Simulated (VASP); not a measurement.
# NaAl15N15 (a cell with a defect) in VASP: single point with PBE

Aim: the single point of NaAl15N15 (a cell with a defect) with PBE.

All numbers are computed with VASP 6.6.1; they aren't measurements. Logs are shortened: lines on timing, memory, paths and dates and some standing lists are left out, and cuts for length are marked.

### 1 The cell of the first run

The cell holds a defect, 31 atoms: a = 6.260 Å, b = 6.260 Å, c = 10.035 Å, α = 90.00°, β = 90.00°, γ = 120.00°.

### 2 Single point, PBE, collinear spin

INCAR reads:

```
SYSTEM = NaAl15N15
PREC = Accurate
ENCUT = 520
EDIFF = 1E-6
ISMEAR = 0
SIGMA = 0.01
LREAL = Auto
LASPH = .True.
NELM = 150
ALGO = Normal
ISIF = 2
LWAVE = .False.
LCHARG = .False.
ISPIN = 2
MAGMOM = 0.02 0 0 0 0.01 0 0 0 0.01 0 0 0 0 0 0 0.02 0.02 0 0.01 0.04 0.02 0 0.02 0.03 0.02 0 0.02 0.07 0 0 0
LORBIT = 11
NUPDOWN = 1.0
GGA = PE
NBANDS = 88
```

KPOINTS reads:

```
Automatic mesh
0
Gamma
  1 1 1
  0.25 0.25 0.25
```

POSCAR reads:

```
NaAl15N15
1.0
    6.2595139102      0.0000000601      0.0000000000
   -3.1297570100      5.4208980298      0.0000000000
    0.0000000000      0.0000000000     10.0348065900
Al Na N
15 1 15
Direct
    0.3340206318      0.1655354778      0.2252863606
    0.3315192324      0.1687357612      0.7545435226
    0.1642544805      0.3356957951      0.9939399097
    0.3348741109      0.6699854916      0.2507759632
    0.1544234471      0.7990552366      0.5051430492
    0.3318582218      0.6628749132      0.7518851069
    0.1626169430      0.8306444799      0.9991211437
    0.8300218093      0.1650350322      0.2507161131
    0.7021274730      0.3460800928      0.5052821654
    0.8369716222      0.1680818466      0.7519543810
    0.6692456277      0.3373233720      0.9991758167
    0.8302862093      0.6691705268      0.2511361829
    0.6601130503      0.8398407286      0.5012744807
    0.8298215742      0.6708010969      0.7503452997
    0.6647149096      0.8351357623      1.0004794000
    0.1939305587      0.3060958066      0.4913972671
    0.1668359808      0.3337205429      0.1890106793
    0.3335058180      0.1664472143      0.9459719001
    0.1681576020      0.3314388720      0.7109684769
    0.3446952499      0.6948664271      0.4329212799
    0.1612055176      0.8282058795      0.1891696941
    0.3321131460      0.6730079643      0.9425493206
    0.1671099832      0.8347305352      0.6904887163
    0.8051161879      0.1550436694      0.4328566495
    0.6710792207      0.3379265826      0.1892548384
    0.8268653994      0.1677388466      0.9425839604
    0.6660122311      0.3337183698      0.6904966643
    0.8296221836      0.6703101802      0.4419505040
    0.6676735605      0.8321016690      0.1880265287
    0.8303603374      0.6696042782      0.9389894351
    0.6655143502      0.8343808786      0.6919228800
```

Potentials or basis: VASP PAW PBE potentials, release 64 (Al, Na_pv, N).

On the command line:

```console
> cat potpaw_PBE.64/Al/POTCAR potpaw_PBE.64/Na_pv/POTCAR potpaw_PBE.64/N/POTCAR > POTCAR
> mpirun -np 1 vasp_std > vasp.out
```

OUTCAR:

```text
SYSTEM = NaAl15N15
   PREC = Accurate
   ENCUT = 520
   EDIFF = 1E-6
   ISMEAR = 0
   LREAL = Auto
   LASPH = .True.
   NELM = 150
   ISIF = 2
   ISPIN = 2
   LORBIT = 11
   NUPDOWN = 1.0
   GGA = PE

 ion  position               nearest neighbor table
   1  0.334  0.166  0.225-  17 1.85  25 1.86  21 1.86   7 2.91  11 2.91   3 2.96  16 3.07   4 3.12
                             8 3.12  12 3.14  12 3.14   8 3.16   4 3.17
   2  0.332  0.169  0.755-  19 1.82  18 1.92  23 1.92  27 1.92   3 3.01  16 3.03  11 3.06   7 3.06
                             6 3.09  10 3.09  14 3.13  14 3.13  10 3.17   6 3.17   5 3.21   9 3.21
   3  0.164  0.336  0.994-  18 1.90  22 1.90  26 1.90  17 1.96   1 2.96  10 3.01   6 3.01   2 3.01
                             7 3.10  11 3.10  15 3.13  15 3.13   8 3.15   4 3.15  11 3.16   7 3.16
   4  0.335  0.670  0.251-  20 1.83  21 1.90  29 1.91  17 1.93   5 3.06  13 3.07  15 3.08   8 3.10
                            12 3.10   7 3.10   1 3.12   3 3.15  12 3.16   8 3.16   1 3.17
   5  0.154  0.799  0.505-  20 1.77  23 1.87  28 1.88   9 2.83   6 3.01  14 3.03  13 3.05   4 3.06
                            16 3.06  12 3.10   2 3.21  13 3.23
   6  0.332  0.663  0.752-  19 1.84  31 1.91  22 1.91  23 1.93   5 3.01   3 3.01  15 3.08   7 3.08
                            13 3.08   2 3.09  14 3.09  10 3.10  10 3.16   2 3.17  14 3.17
   7  0.163  0.831  0.999-  22 1.86  18 1.90  30 1.90  21 1.91   1 2.91   2 3.06  14 3.08   6 3.08
                            11 3.09   3 3.10   4 3.10  12 3.11  15 3.13  15 3.13   3 3.16  11 3.17
   8  0.830  0.165  0.251-  24 1.83  25 1.90  29 1.91  17 1.93   9 3.06  13 3.07  15 3.08   4 3.10
                            11 3.10  12 3.10   1 3.12   3 3.15  12 3.15   4 3.16   1 3.16
   9  0.702  0.346  0.505-  24 1.77  27 1.87  28 1.88   5 2.83  10 3.00  14 3.03  13 3.05   8 3.06
                            16 3.07  12 3.10   2 3.21  13 3.23
  10  0.837  0.168  0.752-  19 1.84  31 1.91  26 1.91  27 1.93   9 3.00   3 3.01  15 3.08  11 3.08
                            13 3.08  14 3.09   2 3.09   6 3.10   6 3.16   2 3.17  14 3.17
  11  0.669  0.337  0.999-  26 1.86  18 1.90  30 1.90  25 1.91   1 2.91   2 3.06  10 3.08  14 3.08
                             7 3.09  12 3.10   8 3.10   3 3.10  15 3.13  15 3.13   3 3.16   7 3.17
  12  0.830  0.669  0.251-  29 1.87  21 1.90  25 1.90  28 1.91  15 3.09   9 3.10   5 3.10  11 3.10
                             4 3.10   8 3.10   7 3.11  13 3.12   1 3.14   1 3.14   8 3.15   4 3.16
  13  0.660  0.840  0.501-  24 1.84  20 1.84  31 1.91  28 1.93   5 3.05   9 3.05   4 3.07   8 3.07
                             6 3.08  10 3.08  14 3.10  12 3.12   5 3.23   9 3.23
  14  0.830  0.671  0.750-  31 1.87  30 1.89  27 1.92  23 1.92   9 3.03   5 3.03   7 3.08  15 3.08
                            11 3.08  10 3.09   6 3.09  13 3.10   2 3.13   2 3.13   6 3.17  10 3.17
  15  0.665  0.835  0.000-  29 1.88  26 1.89  22 1.89  30 1.90  10 3.08   6 3.08  14 3.08   8 3.08
                             4 3.08  12 3.09   7 3.13  11 3.13   3 3.13  11 3.13   3 3.13   7 3.13
  16  0.194  0.306  0.491-  20 2.20  24 2.20  19 2.22   2 3.03   5 3.06   9 3.07   1 3.07
  17  0.167  0.334  0.189-   1 1.85   4 1.93   8 1.93   3 1.96
  18  0.334  0.166  0.946-  11 1.90   7 1.90   3 1.90   2 1.92
  19  0.168  0.331  0.711-   2 1.82  10 1.84   6 1.84  16 2.22
  20  0.345  0.695  0.433-   5 1.77   4 1.83  13 1.84  16 2.20
  21  0.161  0.828  0.189-   1 1.86  12 1.90   4 1.90   7 1.91
  22  0.332  0.673  0.943-   7 1.86  15 1.89   3 1.90   6 1.91
  23  0.167  0.835  0.690-   5 1.87   2 1.92  14 1.92   6 1.93
  24  0.805  0.155  0.433-   9 1.77   8 1.83  13 1.84  16 2.20
  25  0.671  0.338  0.189-   1 1.86  12 1.90   8 1.90  11 1.91
  26  0.827  0.168  0.943-  11 1.86  15 1.89   3 1.90  10 1.91
  27  0.666  0.334  0.690-   9 1.87  14 1.92   2 1.92  10 1.93
  28  0.830  0.670  0.442-   9 1.88   5 1.88  12 1.91  13 1.93
  29  0.668  0.832  0.188-  12 1.87  15 1.88   4 1.91   8 1.91
  30  0.830  0.670  0.939-  14 1.89  15 1.90   7 1.90  11 1.90
  31  0.666  0.834  0.692-  14 1.87   6 1.91  10 1.91  13 1.91

  LATTYP: Found a hexagonal cell.
 ALAT       =     6.2595139102
 C/A-ratio  =     1.6031287308

  Lattice vectors:

 A1 = (   6.2595139102,   0.0000000601,   0.0000000000)
 A2 = (  -3.1297570100,   5.4208980298,   0.0000000000)
 A3 = (   0.0000000000,   0.0000000000,  10.0348065900)

Analysis of symmetry for initial positions (statically):
=====================================================================
 Subroutine PRICEL returns:
 Original cell was already a primitive cell.

 Routine SETGRP: Setting up the symmetry group for a
 hexagonal supercell.

 Subroutine GETGRP returns: Found  1 space group operations
 (whereof  1 operations were pure point group operations)
 out of a pool of 24 trial point group operations.

The static configuration has the point symmetry C_1 .

Analysis of symmetry for dynamics (positions and initial velocities):
=====================================================================
 Subroutine PRICEL returns:
 Original cell was already a primitive cell.
[... 160 lines left out ...]
   NELM   =    150;   NELMIN=  2; NELMDL= -5     # of ELM steps
   EDIFF  = 0.1E-05   stopping-criterion for ELM
   LREAL  =      T    real-space projection
   EDIFFG = 0.1E-04   stopping-criterion for IOM
   NSW    =      0    number of steps for IOM
   IBRION =     -1    ionic relax: 0-MD 1-quasi-New 2-CG
   NFREE  =      0    steps in history (QN), initial steepest desc. (CG)
   ISIF   =      2    stress and relaxation
   ISYM   =      2    0-nonsym 1-usesym 2-fastsym
   POTIM  = 0.5000    time-step for ionic-motion
   TEBEG  =    0.0;   TEEND  =   0.0 temperature during run
   PSTRESS=    0.0 pullay stress
   NELECT =     127.0000    total number of electrons
   NUPDOWN=       1.0000    fix difference up-down
   EMIN   =  10.00;   EMAX   =-10.00  energy-range for DOS
   EFERMI =   0.00;   METHOD = LEGACY
   ISMEAR =     0;   SIGMA  =   0.01  broadening in eV -4-tet -1-fermi 0-gaus
   EFERMI_NEDOS =   21; number of points for ismear=-14 and -15
   IALGO  =     38    algorithm
   IMIX   =      4    mixing-type and parameters
     AMIX     =   0.40;   BMIX     =  1.00
     AMIX_MAG =   1.60;   BMIX_MAG =  1.00
  volume/ion in A,a.u.               =      10.98        74.12
  Fermi-wavevector in a.u.,A,eV,Ry     =   1.178426  2.226903 18.894257  1.388689
  Thomas-Fermi vector in A             =   2.314755
   LORBIT       =     11    0 simple, 1 ext, 2 COOP (PROOUT), +10 PAW based schemes
   GGA     = PE    functional components
   LHFCALC =     F    Hartree Fock is set to
   AEXX    =    0.0000 exact exchange contribution
   IVDW    =     0    specifies the selected vdW correction
   LEPSILON=     F    determine dielectric tensor
   LRPA    =     F    only Hartree local field effects (RPA)
 spin polarized calculation
 Gauss-broadening in eV      SIGMA  =   0.01
  energy-cutoff  :      520.00
  volume of cell :      340.50
 maximum number of plane-waves:      9148
 NGX is ok and might be reduce to    48
   NGX = 23   NGY = 23   NGZ = 37

 number of electron     126.9999999 magnetization       1.0000114

 Free energy of the ion-electron system (eV)
  ---------------------------------------------------
  ext. energy  EPLUGINS =         0.00000000
  ---------------------------------------------------
  free energy    TOTEN  =      -222.22080153 eV

  energy without entropy =     -222.22080153  energy(sigma->0) =     -222.22080153

 E-fermi :   6.3053     XC(G=0): -10.6639

 val. band max:        6.8722864409   @ k =  -0.2500  -0.2500   0.2500
 cond. band min:       7.9338687914   @ k =  -0.2500   0.5000   0.2500
 fundamental gap:      1.0615823505
 Fermi energy:         6.9642333238

 spin component 1

 k-point     1 :       0.2500    0.2500    0.2500
  band No.  band energies     occupation
      1     -15.3979      1.00000
      2     -15.3699      1.00000
      3     -15.3423      1.00000
      4      -9.0156      1.00000
      5      -8.6494      1.00000
      6      -8.4436      1.00000
[... 457 lines left out ...]
     74      12.2424      0.00000
     75      12.3101      0.00000
 Fermi energy:         6.3052679093

 spin component 2

 k-point     1 :       0.2500    0.2500    0.2500
  band No.  band energies     occupation
      1     -15.3537      1.00000
      2     -15.3440      1.00000
      3     -15.3283      1.00000
      4      -8.9990      1.00000
      5      -8.6227      1.00000
      6      -8.4254      1.00000
[... 457 lines left out ...]
     74      12.2678      0.00000
     75      12.3423      0.00000
 [bands above 75 left out]

------------------------ aborting loop because EDIFF is reached ----------------------------------------

  FORCE on cell =-STRESS in cart. coord.  units (eV):
  Direction    XX          YY          ZZ          XY          YZ          ZX
  --------------------------------------------------------------------------------------
  -------------------------------------------------------------------------------------
  Total        5.8442270      5.4906052     13.1154746     -0.3536222     -0.0039835      0.0547967
  in kB       27.4989938     25.8350880     61.7125848     -1.6639078     -0.0187435      0.2578363
  external PRESSURE =      38.3488889 kB  Pullay stress =       0.0000000 kB

 VOLUME and BASIS-vectors are now :
 -----------------------------------------------------------------------------
  energy-cutoff  :      520.00
  volume of cell :      340.50
      direct lattice vectors                 reciprocal lattice vectors
     6.259513910  0.000000060  0.000000000     0.159756813  0.092235641  0.000000000
    -3.129757010  5.420898030  0.000000000    -0.000000002  0.184471279  0.000000000
     0.000000000  0.000000000 10.034806590     0.000000000  0.000000000  0.099653141

 POSITION                                       TOTAL-FORCE (eV/Angst)
 -----------------------------------------------------------------------------------
      1.57272      0.89735      2.26071         0.165313     -0.111619     -0.059074
      1.54705      0.91470      7.57170         0.164356     -0.079875     -0.005319
     -0.02249      1.81977      9.97399        -0.126600      0.073975     -0.026775
     -0.00074      3.63192      2.51649         0.099970     -0.023281      0.025975
     -1.53423      4.33160      5.06901         0.104137      0.119548      0.079813
      0.00263      3.59338      7.54502         0.088938     -0.063604     -0.018694
[... 23 lines left out ...]
      3.10195      3.62986      9.42258         0.164327     -0.095730     -0.000078
      1.55439      4.52309      6.94331        -0.177341      0.111598     -0.112545
 -----------------------------------------------------------------------------------
    total drift:                               -0.003346      0.000627      0.011085

  FREE ENERGIE OF THE ION-ELECTRON SYSTEM (eV)
  ---------------------------------------------------
  free  energy   TOTEN  =      -222.2208015264 eV

  energy  without entropy=     -222.2208015264  energy(sigma->0) =     -222.22080153

 total charge

# of ion       s       p       d       tot
------------------------------------------
    1        0.397   0.414   0.000   0.811
    2        0.375   0.436   0.000   0.811
    3        0.371   0.421   0.000   0.792
    4        0.374   0.437   0.000   0.811
    5        0.396   0.433   0.000   0.829
    6        0.376   0.435   0.000   0.811
[... 23 lines left out ...]
   30        1.230   2.619   0.000   3.849
   31        1.230   2.616   0.000   3.846
--------------------------------------------------
tot         24.294  51.738   0.000  76.032

 magnetization (x)

# of ion       s       p       d       tot
------------------------------------------
    1        0.007   0.027   0.000   0.034
    2        0.000  -0.000   0.000  -0.000
    3        0.000   0.001   0.000   0.001
    4       -0.000  -0.000   0.000  -0.000
    5        0.004   0.020   0.000   0.024
    6        0.000   0.000   0.000   0.000
[... 23 lines left out ...]
   30        0.000   0.002   0.000   0.002
   31       -0.000  -0.000   0.000  -0.000
--------------------------------------------------
tot          0.037   0.300   0.000   0.337
```

Run time: 13 min. Hardware: 1 thread of AMD EPYC 7R43 (Zen 3), shared host; peak memory 0.67 GiB.

What came out:

- Free energy: -222.2208 eV
- Pressure: 3.8 GPa
- Largest force: 0.269 eV/Å
- Net moment: 1.00 μB per cell
- Site moments: Al +0.03, -0.00, +0.00, +0.02 (each value once); Na +0.03; N +0.02, -0.00, +0.01, +0.05, +0.00, +0.03 (each value once) μB
- Valence electrons inside the program's atomic spheres: Al 0.81, 0.79, 0.83, 0.82 (each value once); Na 6.14; N 3.82, 3.85, 3.84, 3.86, 3.83 (each value once)

Forces in eV/Å, atoms in the order of the input:
```
Al   0.165 -0.112 -0.059
Al   0.164 -0.080 -0.005
Al  -0.127  0.074 -0.027
Al   0.100 -0.023  0.026
Al   0.104  0.120  0.080
Al   0.089 -0.064 -0.019
Al  -0.118  0.081 -0.006
Al   0.086 -0.079  0.024
Al  -0.058 -0.156  0.083
Al   0.092 -0.049 -0.017
Al  -0.126  0.057 -0.011
Al   0.096 -0.059 -0.025
Al  -0.157  0.080  0.010
Al   0.158 -0.096  0.018
Al  -0.123  0.071  0.010
Na  -0.003  0.006 -0.064
N   -0.215  0.084  0.139
N    0.187 -0.108  0.063
N   -0.210  0.146 -0.030
N    0.096 -0.142 -0.004
N   -0.106  0.151 -0.037
N    0.217 -0.119 -0.016
N   -0.156  0.052  0.108
N    0.171  0.000 -0.005
N   -0.167  0.062 -0.044
N    0.209 -0.122 -0.007
N   -0.140  0.069  0.117
N   -0.068  0.047 -0.174
N   -0.150  0.093 -0.017
N    0.164 -0.096  0.000
N   -0.177  0.112 -0.113
```

Stress tensor (GPa, compression positive):
```
 2.75 -0.17  0.03
-0.17  2.58  0.00
 0.03  0.00  6.17
```

Caveat: the k points lie up to 1.16 Å⁻¹ apart; the total moment is fixed, so each spin has its own Fermi level.
